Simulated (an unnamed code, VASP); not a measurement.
## SiO2 (Quartz): VASP beside the unnamed code

Wanted: the spread between two codes on one cell, functional and k mesh. The cell is taken from a series of runs on this material, whose earlier steps may have relaxed, scaled, displaced or heated it; both programs get it as it stands.

Program: the unnamed code. Level of theory: plane waves, with VASP 6.6.1 beside it; PBE with D3(BJ). Results are calculated unless marked as measured.

## 1. Starting point

The structure is trigonal, space group P3_121 (No. 152). The conventional cell has a = 4.916 Å, b = 4.916 Å, c = 5.409 Å, α = 90.00°, β = 90.00°, γ = 120.00°. Nearest to Si lie 4 O at 1.61 Å. Nearest to O lie 2 Si at 1.61 Å. Farther neighbours and most contacts between anions are not listed.

As a file:

```cif
data_structure
_symmetry_space_group_name_H-M 'P 1'
_symmetry_Int_Tables_number 1
_cell_length_a 4.9158
_cell_length_b 4.9158
_cell_length_c 5.4091
_cell_angle_alpha 90.000
_cell_angle_beta 90.000
_cell_angle_gamma 120.000
_cell_volume 113.20
loop_
_atom_site_label
_atom_site_type_symbol
_atom_site_fract_x
_atom_site_fract_y
_atom_site_fract_z
_atom_site_occupancy
Si1 Si 0.53030 0.00000 0.33333 1
Si2 Si 0.00000 0.53030 0.66667 1
Si3 Si 0.46970 0.46970 0.00000 1
O4 O 0.14620 0.41420 0.88100 1
O5 O 0.58580 0.73200 0.21433 1
O6 O 0.26800 0.85380 0.54767 1
O7 O 0.41420 0.14620 0.11900 1
O8 O 0.73200 0.58580 0.78567 1
O9 O 0.85380 0.26800 0.45233 1
```

## 2. The unnamed code: relaxation of cell and atoms, PBE with D3(BJ)

The unnamed code runs on its PAW soft_1 files.

The relaxed volume is the usual yardstick between codes: in a stiff, nearly cubic crystal its relative difference is about their pressure difference at one cell divided by the bulk modulus.

Contents of input.yaml:

```yaml
crystal:
  lattice:
    - [4.9158, 0.0, 0.0]
    - [-2.4579, 4.2572076799, 0.0]
    - [0.0, 0.0, 5.4091]
  atoms:
    - { symbol: Si, position: [0.5303, 0.0, 0.3333333333] }
    - { symbol: Si, position: [0.0, 0.5303, 0.6666666667] }
    - { symbol: Si, position: [0.4697, 0.4697, 0.0] }
    - { symbol: O, position: [0.1462, 0.4142, 0.881] }
    - { symbol: O, position: [0.5858, 0.732, 0.2143333333] }
    - { symbol: O, position: [0.268, 0.8538, 0.5476666667] }
    - { symbol: O, position: [0.4142, 0.1462, 0.119] }
    - { symbol: O, position: [0.732, 0.5858, 0.7856666667] }
    - { symbol: O, position: [0.8538, 0.268, 0.4523333333] }
kpoints:
  mp_grid: { grid: [6, 6, 4] }
hamiltonian:
  xc: pbe
  dispersion: d3bj
  pseudopotentials: { kind: paw, paw: { folder: soft_1 } }
scf:
  occupations: { method: gaussian, width: 0.02 }
output:
  forces: true
  stress: true
  eigenvalues: true
  write_density: true
  write_potential: true
  elf: true
  volumetric_format: npy
relax:
  adjacent_minimum: "off"
  f_tol: 0.005
  max_steps: 80
  cell: { stress_tol: 0.05 }
```

On the command line:

```bash
dft run input.yaml --threads 4 --pin off --max-ram 8192MiB --backend cpu --events-out ev --progress --plain --runs-dir out
```

Numbers of over 12 decimals in the logs are rounded to 6 here.

The program printed:

```text
Engine: dft, x86_64-unknown-linux-gnu
Pseudopotentials: kind: paw
Pseudopotential: Si, paw, valence charge 4, recommended cutoff 420 eV (normal), soft_1/Si.paw
Pseudopotential: O, paw, valence charge 6, recommended cutoff 420 eV (normal), soft_1/O.paw
Functional definition: PBE
  parameter kappa = 0.804
  parameter beta = 0.066725
  exchange = pbe_x(kappa = kappa, mu = beta*pi^2/3)
  correlation = pbe_c(beta = beta)
Crystal: 9 atoms, lattice volume = 113.199 Å³
Basis set: ecut = 420 eV, 2209 PW (Γ), exchange–correlation on 72×72×80 points (8 copies of the dense FFT grid, shifted against one another)
Bands: 33, of which v1, the nominal top of the filled ones, is band 24 counted from 1 (23 counted from 0)
Symmetry: 6 space group operations
Space group: P3121 (ITA 152), of the structure as read, at distance tolerance 4.8e-5 Å
k-points: 24 of 144 (time reversal used)
Non-local potential: Si, projectors of the file, l = 0: 2, l = 1: 2, l = 2: 1
Non-local potential: O, projectors of the file, l = 0: 2, l = 1: 2, l = 2: 1
PAW form: soft (Blöchl's): semilocal exchange-correlation on the pseudo side does not see the compensation charge
PAW one-centre angular grid: Si, 110 points (default); XC on 64 Gauss nodes
PAW one-centre angular grid: O, 110 points (default); XC on 64 Gauss nodes
Initial density: superposition of atomic densities (chi_scale 0.1, normalization cell, long waves kept (reshape's long-wave potential 0.01 eV rms))
Initial wavefunctions: pseudopotential atomic-orbital guess
Functional: x = pbe(κ = 0.804, μ = 0.219515), c = pbe(β = 0.066725)
SCF iter   1: F=—  HF=-5328.595409 eV  |F-HF|=—  |Δ(HF+E_count)|=         —  Δρ=1.35e-1  dr2=1.84e1  ethr=3.10e-3  ⟨swp⟩=7.0  Hψ=4134  notcnv=0
preconditioner: auto → Resta (q_TF=auto, 2.365 Å⁻¹)  ε∞=2.8  [insulator: Δε(μ)=7.406 eV  Ē_g=18.263 eV  σ=0.020 eV  W_gap=1.00  n_scr=22 (ndim 8)  ℏωp=24.2 eV  f_vac=0.003  D(μ)=0.00/eV (n_scr^D=0)  ε∞_Penn≈2.8]
SCF iter   2: F=—  HF=-5323.484245 eV  |F-HF|=—  |Δ(HF+E_count)|=    5.11e0  Δρ=4.38e-2  dr2=9.38e-1  ethr=3.10e-3  ⟨swp⟩=3.9  Hψ=2112  notcnv=0  defer=60
SCF iter   3: F=—  HF=-5323.423535 eV  |F-HF|=—  |Δ(HF+E_count)|=   6.07e-2  Δρ=2.18e-2  dr2=2.92e-1  ethr=1.95e-3  ⟨swp⟩=2.0  Hψ=888  notcnv=0  defer=60
SCF iter   4: F=—  HF=-5323.442451 eV  |F-HF|=—  |Δ(HF+E_count)|=   1.89e-2  Δρ=1.73e-3  dr2=2.94e-3  ethr=6.09e-4  ⟨swp⟩=3.0  Hψ=1463  notcnv=0  defer=60
SCF iter   5: F=—  HF=-5323.446788 eV  |F-HF|=—  |Δ(HF+E_count)|=   4.34e-3  Δρ=5.61e-4  dr2=2.90e-4  ethr=6.12e-6  ⟨swp⟩=2.9  Hψ=1490  notcnv=0  defer=60
SCF iter   6: F=—  HF=-5323.446918 eV  |F-HF|=—  |Δ(HF+E_count)|=   1.31e-4  Δρ=7.65e-5  dr2=8.46e-6  ethr=6.04e-7  ⟨swp⟩=2.0  Hψ=1313  notcnv=0  defer=60
SCF iter   7: F=—  HF=-5323.446928 eV  |F-HF|=—  |Δ(HF+E_count)|=   9.83e-6  Δρ=1.33e-5  dr2=1.69e-7  ethr=1.76e-8  ⟨swp⟩=2.0  Hψ=1350  notcnv=0  defer=60
[...]
SCF iter   4: F=-5323.505482 eV  HF=-5323.505482 eV  |F-HF|=1.76e-10  |Δ(HF+E_count)|=   5.14e-8  Δρ=2.21e-7  dr2=3.26e-11  ethr=1.00e-12  ⟨swp⟩=6.1  Hψ=4720  notcnv=0
SCF 7 converged in 4 iterations: F = -5323.505482 eV  dr2 = 3.26e-11
relax step   7: F+E_penalty+E_count = -5323.50548185 eV  Δ(F+E_penalty+E_count) = -7.544e-4 eV  max|allowed force component| = 1.760e-3 eV/Å  Δτ_max = 0.0000 Å  P = +0.011 GPa  Ω = 113.530 Å³  stress off target by 1.20e-2 GPa  SCF on the basis re-selected at this cell (its energy is not comparable with the rows above)  (4 SCF iters)
basis re-selected at this cell: Δ(F+E_penalty+E_count) = -7.544e-4 eV, ΔP = +0.010 GPa vs the last step (what re-selecting the basis moved, of the pressure what is left beyond the Pulay correction that the steps carried, after the strain that the cell walked since its last selection, with what the two solves' SCF thresholds leave and, on support functions, any second-order correction that the steps lacked; it is no m [...]
SCF converged after 4 iterations
Free energy (F): -5323.505482 eV
Harris-Foulkes:  -5323.505482 eV  (|F-HF|=1.76e-10)
Internal energy: -5323.505482 eV  (E = F + TS)
E sigma→0 (E₀):  -5323.505482 eV
Fermi energy:    5.409809 eV
--- Per-component energies (eV) ---
  E_band       = -203.850709
  E_kinetic    = 1164.943836
  E_local      = -2888.299912  (includes V_loc(G=0)·N_el)
  E_nonlocal   = 379.536776
  E_hartree    = 1055.005906
  E_xc         = -602.770388
  E_vxc        = -696.585639  (∫ρ·V_xc dr)
  E_paw        = -2517.869795  (= ΣΔE_a)
  E_vpaw       = -273.462694  (= ΣTr[D̂ρ^β])
  E_aug_tail   = 0.004996  (compensation charges beyond the density's cutoff)
  E_ewald      = -1912.773510
  E_disp       = -1.283391  (pairwise vdW)
  E_smearing   = -0.000000  (= −TS)
  E_closure    = 0.000000  (closes the sum)
  Σ components = -5323.505482   (vs F -5323.505482, Δ=0.00e0)
--- Forces (eV/Å), atoms counted from 1 ---
  atom   1  Si     0.00175964    -0.00000000    -0.00000000
  atom   2  Si    -0.00087982     0.00152390     0.00000000
  atom   3  Si    -0.00087982    -0.00152390     0.00000000
  atom   4  O     -0.00082163     0.00047257    -0.00108831
  atom   5  O      0.00000156    -0.00094784    -0.00108831
  atom   6  O      0.00082008     0.00047527    -0.00108831
  atom   7  O      0.00082008    -0.00047527     0.00108831
  atom   8  O     -0.00082163    -0.00047257     0.00108831
  atom   9  O      0.00000156     0.00094784     0.00108831
  max |Σ_I F_I| component: 1.09e-16 eV/Å
--- Stress (GPa, compression-positive) ---
        0.011996      -0.000000      -0.000000
        0.000000       0.011996       0.000000
       -0.000000       0.000000       0.009583
  P = ⅓ Tr σ = 0.0112 GPa (0.112 kbar)
--- Band table (eV; the first three rows and the last of 24) ---
  k-point 0: bands = [... 20 lower, 1.4740, 1.6887, 2.2151, 2.2151, 8.3278, 11.6899, 11.6899, 12.2630, ... 5 higher]
  k-point 1: bands = [... 20 lower, 1.3960, 1.8537, 2.3020, 2.3795, 8.9336, 11.5328, 11.6048, 11.7353, ... 5 higher]
  k-point 2: bands = [... 20 lower, 1.2685, 2.2091, 2.2091, 2.4207, 10.2951, 10.2951, 11.5454, 12.0855, ... 5 higher]
  k-point 23: bands = [... 20 lower, 1.5828, 1.7644, 1.9476, 1.9476, 11.1862, 12.0928, 12.0928, 12.4376, ... 5 higher]
--- Relaxed structure (6 steps of the walk, 6 accepted, 1 SCFs on fresh bases) ---
  F+E_penalty+E_count = -5323.50548185 eV   max|allowed force component| = 1.760e-3 eV/Å   (the final SCF, on the basis selected at the relaxed cell)
  cell:  # Å, volume = 113.5296 Å³
    - [4.916768, 0, 0]
    - [-2.458384, 4.258046, 0]
    - [0, 0, 5.422745]
  atoms:
    - { symbol: Si, position: [0.533744, -1.4574090728959193e-19, 0.333333] }
    - { symbol: Si, position: [5.551115123125783e-17, 0.533744, 0.666667] }
    - { symbol: Si, position: [0.466256, 0.466256, -1.369676072788008e-19] }
    - { symbol: O, position: [0.136397, 0.410160, 0.886758] }
    - { symbol: O, position: [0.589840, 0.726237, 0.220092] }
    - { symbol: O, position: [0.273763, 0.863603, 0.553425] }
    - { symbol: O, position: [0.410160, 0.136397, 0.113242] }
    - { symbol: O, position: [0.726237, 0.589840, 0.779908] }
    - { symbol: O, position: [0.863603, 0.273763, 0.446575] }
```

Run time: 36 s. Hardware: 4 threads of Intel Xeon at 2.50GHz (Skylake/Cascade Lake), shared host; peak memory 0.45 GiB.

## 3. VASP: relaxation of cell and atoms, PBE with D3(BJ)

The same cell, functional, mesh and smearing now go to VASP, with its own data sets.

Lines of VASP's logs that name or quote its potential files are left out.

Contents of INCAR:

```
SYSTEM = SiO2
PREC = Accurate
ENCUT = 600
EDIFF = 1E-07
NELM = 120
ISMEAR = 0
SIGMA = 0.02
LREAL = .FALSE.
ALGO = Normal
GGA = PE
IVDW = 12
NBANDS = 33
LORBIT = 11
LWAVE = .FALSE.
LCHARG = .FALSE.
ISIF = 3
IBRION = 2
NSW = 80
EDIFFG = -0.005
LASPH = .TRUE.
GGA_COMPAT = .FALSE.
NELMIN = 4
EFERMI = MIDGAP
KPAR = 2
```

Contents of POSCAR:

```
SiO2
1.0
    4.9158000000      0.0000000000      0.0000000000
   -2.4579000000      4.2572080000      0.0000000000
    0.0000000000      0.0000000000      5.4091000000
Si O
3 6
Direct
    0.5303000529      0.0000000000      0.3333332717
    0.0000000280      0.5302999055      0.6666667283
    0.4697000051      0.4696998596      0.0000000000
    0.1461999797      0.4141998700      0.8809999815
    0.5858000025      0.7319999399      0.2143332532
    0.2679999003      0.8537999553      0.5476667098
    0.4141999451      0.1462000447      0.1190000185
    0.7319999923      0.5857998951      0.7856667468
    0.8538000626      0.2680000601      0.4523332902
```

Contents of KPOINTS:

```
Automatic mesh
0
Gamma
6 6 4
0 0 0
```

Potentials, in the order of the species: Si and O (PBE family, release 64).

On the command line:

```bash
mpirun -np 2 vasp_std
```

The program printed:

```text
[banner, memory and clock lines left out]
running    2 mpi-ranks, on    1 nodes
 distrk:  each k-point on    1 cores,    2 groups
 distr:  one band on    1 cores,    1 groups

 POSCAR found type information on POSCAR SiO
 POSCAR found :  2 types and       9 ions
 LDA part: xc-table for (Slater+PW92), standard interpolation
 POSCAR, INCAR and KPOINTS ok, starting setup
 FFT: planning ... GRIDC
 FFT: planning ... GRID_SOFT
 FFT: planning ... GRID
 WAVECAR not read
 entering main loop
       N       E                     dE             d eps       ncg     rms          rms(c)
DAV:   1     0.303715098591E+03    0.30372E+03   -0.27450E+04  1584   0.151E+03
DAV:   2    -0.605166771490E+02   -0.36423E+03   -0.35210E+03  2067   0.324E+02
DAV:   3    -0.803863600992E+02   -0.19870E+02   -0.19784E+02  1992   0.797E+01
DAV:   4    -0.806099844851E+02   -0.22362E+00   -0.22340E+00  1968   0.944E+00
DAV:   5    -0.806133644862E+02   -0.33800E-02   -0.33789E-02  2008   0.115E+00    0.257E+01
DAV:   6    -0.710315002223E+02    0.95819E+01   -0.36120E+01  1858   0.324E+01    0.122E+01
DAV:   7    -0.710395611946E+02   -0.80610E-02   -0.10251E+00  1984   0.502E+00    0.447E+00
DAV:   8    -0.710395260928E+02    0.35102E-04   -0.52472E-02  1928   0.174E+00    0.165E+00
DAV:   9    -0.710514735876E+02   -0.11947E-01   -0.26118E-02  1872   0.115E+00    0.333E-01
DAV:  10    -0.710530861826E+02   -0.16126E-02   -0.30934E-03  1952   0.307E-01    0.937E-02
DAV:  11    -0.710530608664E+02    0.25316E-04   -0.74127E-04  2000   0.163E-01    0.157E-02
DAV:  12    -0.710530699556E+02   -0.90892E-05   -0.22447E-05  1927   0.285E-02    0.122E-02
DAV:  13    -0.710530724789E+02   -0.25233E-05   -0.81561E-06  1968   0.161E-02    0.415E-03
DAV:  14    -0.710530730186E+02   -0.53973E-06   -0.60409E-07  1902   0.436E-03    0.105E-03
DAV:  15    -0.710530730416E+02   -0.23010E-07   -0.30138E-08  1424   0.103E-03
   1 F= -.72338261E+02 E0= -.72338261E+02  d E =-.723383E+02
[... from here on, the cycles between the ionic steps are left out ...]
   2 F= -.72288270E+02 E0= -.72288270E+02  d E =0.499911E-01
   3 F= -.72386302E+02 E0= -.72386302E+02  d E =-.480414E-01
  18 F= -.72392885E+02 E0= -.72392885E+02  d E =-.107828E-02
  19 F= -.72393116E+02 E0= -.72393116E+02  d E =-.231132E-03
  20 F= -.72393606E+02 E0= -.72393606E+02  d E =-.720622E-03
  21 F= -.72393649E+02 E0= -.72393649E+02  d E =-.763708E-03
  22 F= -.72393787E+02 E0= -.72393787E+02  d E =-.901616E-03
  23 F= -.72393802E+02 E0= -.72393802E+02  d E =-.153657E-04
  24 F= -.72393825E+02 E0= -.72393825E+02  d E =-.385433E-04
  25 F= -.72393886E+02 E0= -.72393886E+02  d E =-.605174E-04
  26 F= -.72393911E+02 E0= -.72393911E+02  d E =-.858324E-04
  27 F= -.72393912E+02 E0= -.72393912E+02  d E =-.802540E-06
 trial-energy change:   -0.000001  1 .order   -0.000004   -0.000055    0.000048
 step:   0.4437(harm=  0.4809)  dis= 0.00018  next Energy=   -72.393924 (dE=-0.132E-04)
 bond charge predicted
       N       E                     dE             d eps       ncg     rms          rms(c)
DAV:   1    -0.711060211583E+02    0.42595E-03   -0.28340E-03  1592   0.346E-01    0.452E-02
DAV:   2    -0.711059959062E+02    0.25252E-04   -0.88801E-05  1988   0.589E-02    0.156E-02
DAV:   3    -0.711059930466E+02    0.28596E-05   -0.10093E-05  1906   0.178E-02    0.653E-03
DAV:   4    -0.711059924803E+02    0.56632E-06   -0.17639E-06  1987   0.817E-03    0.268E-03
DAV:   5    -0.711059925406E+02   -0.60364E-07   -0.28235E-07  1509   0.326E-03
  28 F= -.72393924E+02 E0= -.72393924E+02  d E =-.129776E-04
 curvature:  -0.47 expect dE=-0.559E-06 dE for cont linesearch -0.849E-07
 trial: gam=-0.05170 g(F)=  0.527E-06 g(S)=  0.654E-06 ort = 0.467E-05 (trialstep = 0.807E+00)
 search vector abs. value=  0.102E-05
 reached required accuracy - stopping structural energy minimisation
```

Parts of OUTCAR (step 3):

```text
ion  position               nearest neighbor table
   1  0.530  0.000  0.333-   5 1.61   9 1.61   7 1.61   6 1.61   3 3.06   2 3.06   3 3.06   2 3.06

  LATTYP: Found a hexagonal cell.
 ALAT       =     4.9158000000
 C/A-ratio  =     1.1003498922

 Subroutine GETGRP returns: Found  6 space group operations
 (whereof  2 operations were pure point group operations)

The static configuration has the point symmetry C_2 .
 The point group associated with its full space group is D_3 .

 Found     24 irreducible k-points:

   k-points           NKPTS =     24   k-points in BZ     NKDIM =     24   number of bands    NBANDS=     33

   dimension x,y,z NGX =    40 NGY =   40 NGZ =   48
   dimension x,y,z NGXF=    80 NGYF=   80 NGZF=   96

   ENCUT  =  600.0 eV  44.10 Ry    6.64 a.u.   9.82  9.82 10.80*2*pi/ulx,y,z

   NELECT =      48.0000    total number of electrons

 k-points in reciprocal lattice and weights: Automatic mesh
   0.00000000  0.00000000  0.00000000       0.007
   0.16666667 -0.00000000  0.00000000       0.042
   0.33333333 -0.00000000  0.00000000       0.042
   0.50000000  0.00000000  0.00000000       0.021
   0.16666667  0.16666667  0.00000000       0.042
   0.33333333  0.16666667  0.00000000       0.083
   0.33333333  0.33333333  0.00000000       0.014
   0.00000000  0.00000000  0.25000000       0.014
   0.16666667 -0.00000000  0.25000000       0.042
[...]
0.33333333  0.16666667  0.50000000       0.083
   0.33333333  0.33333333  0.50000000       0.014

 Edisp (eV)   -1.28746

 average (electrostatic) potential at core
       1 -86.5176       2 -86.5176       3 -86.5176       4 -72.3613       5 -72.3613
       6 -72.3613       7 -72.3613       8 -72.3613       9 -72.3613

 E-fermi :   4.0250

 k-point     1 :       0.0000    0.0000    0.0000
  band No.  band energies     occupation
    ...
     20       0.0860      2.00000
     21       0.0860      2.00000
     22       0.2888      2.00000
     23       0.8268      2.00000
     24       0.8268      2.00000
     25       6.9476      0.00000
     26      10.2898      0.00000
     27      10.2898      0.00000
     28      10.8836      0.00000
     29      10.8836      0.00000
    ...

 k-point     2 :       0.1667   -0.0000    0.0000
  band No.  band energies     occupation
    ...
     20       0.0344      2.00000
     21       0.1056      2.00000
     22       0.2467      2.00000
     23       0.8626      2.00000
     24       0.8998      2.00000
     25       7.3808      0.00000
     26      10.2885      0.00000
     27      10.3451      0.00000
     28      10.8245      0.00000
     29      10.9912      0.00000
    ...

 k-point     3 :       0.3333   -0.0000    0.0000
  band No.  band energies     occupation
    ...
     20       0.0224      2.00000
     21       0.1125      2.00000
     22       0.3168      2.00000
     23       0.8674      2.00000
     24       1.0105      2.00000
     25       8.3913      0.00000
     26      10.3091      0.00000
     27      10.3564      0.00000
     28      10.8818      0.00000
     29      11.3243      0.00000
    ...

 Edisp (eV)   -1.28793

  Total       0.00772     0.00772    -0.00168    -0.00000    -0.00000     0.00000
  in kB       0.10928     0.10928    -0.02372    -0.00000    -0.00000     0.00000
  external pressure =        0.06 kB  Pullay stress =        0.00 kB

  energy-cutoff  :      600.00
  volume of cell :      113.17
      direct lattice vectors                 reciprocal lattice vectors
     4.910339787  0.000000000  0.000000000     0.203651894  0.117578467  0.000000000
    -2.455169894  4.252479316  0.000000000    -0.000000000  0.235156935  0.000000000
    -0.000000000 -0.000000000  5.419852727    -0.000000000 -0.000000000  0.184506858

 POSITION                                       TOTAL-FORCE (eV/Angst)
 -----------------------------------------------------------------------------------
      2.62485      0.00000      1.80662        -0.000938     -0.000000     -0.000000
     -1.31243      2.27319      3.61324         0.000469     -0.000813     -0.000000
      1.14274      1.97929      0.00000         0.000469      0.000813     -0.000000
     -0.34252      1.74416      4.80908        -0.000476      0.000454     -0.000974
      1.11594      3.08376      1.19585        -0.000155     -0.000640     -0.000974
     -0.77342      3.67703      3.00246         0.000632      0.000185     -0.000974
      1.68175      0.57545      0.61077         0.000632     -0.000185      0.000974
      2.11265      2.50831      4.22401        -0.000476     -0.000454      0.000974
      3.57111      1.16872      2.41739        -0.000155      0.000640      0.000974
 -----------------------------------------------------------------------------------
    total drift:                                0.002187     -0.000017      0.000438

  FREE ENERGIE OF THE ION-ELECTRON SYSTEM (eV)
  ---------------------------------------------------
  free  energy   TOTEN  =       -72.3939238734 eV

  energy  without entropy=      -72.3939238734  energy(sigma->0) =      -72.39392387

 reached required accuracy - stopping structural energy minimisation

 total charge
# of ion       s       p       d       tot
------------------------------------------
    1        0.643   0.986   0.000   1.628
    2        0.643   0.986   0.000   1.628
    3        0.643   0.986   0.000   1.628
    4        1.547   3.689   0.000   5.236
    5        1.547   3.689   0.000   5.236
    6        1.547   3.689   0.000   5.236
    7        1.547   3.689   0.000   5.236
    8        1.547   3.689   0.000   5.236
    9        1.547   3.689   0.000   5.236
--------------------------------------------------
tot         11.208  25.091   0.000  36.299

[... 3 further parts left out ...]
```

CONTCAR:

```
SiO2
   1.00000000000000
     4.9103397872795069    0.0000000000000000    0.0000000000000000
    -2.4551698936397535    4.2524793159149237    0.0000000000000000
    -0.0000000000000000   -0.0000000000000000    5.4198527271030201
  Si              O
     3     6
Direct
     0.5345559907604893    0.0000000000000000    0.3333332716999990
     0.0000000280009813    0.5345558433624455    0.6666667283000010
     0.4654440672385364    0.4654439217375542    0.0000000000000000
     0.1353209169173549    0.4101524613975100    0.8873083464199981
     0.5898474110935531    0.7251682857138128    0.2206416181200040
     0.2748315544890912    0.8646790180886722    0.5539750747199991
     0.4101525365004210    0.1353209819113281    0.1126916535800021
     0.7251683381198387    0.5898473037024902    0.7793583818799957
     0.8646791253797402    0.2748317142861871    0.4460249252800012
```

The run keeps the 6 symmetry operations of its start, so it cannot find a distortion of lower symmetry.

[end of part 1 of 2]

[Lines on the potential files, build, host, timing and source positions are cut from VASP's logs without a mark.]

[Logs are printed without paths, hosts, clocks, repeated set-up lines and the standing remarks that a program may print on its own settings, such as how far it seeks lower states.]

[Hosts, paths, dates, database ids (printed as entryN), source tags and the programs' standing remarks are cut or masked in the printed files.]

[VASP runs that did not converge can be left out without a line of their own.]
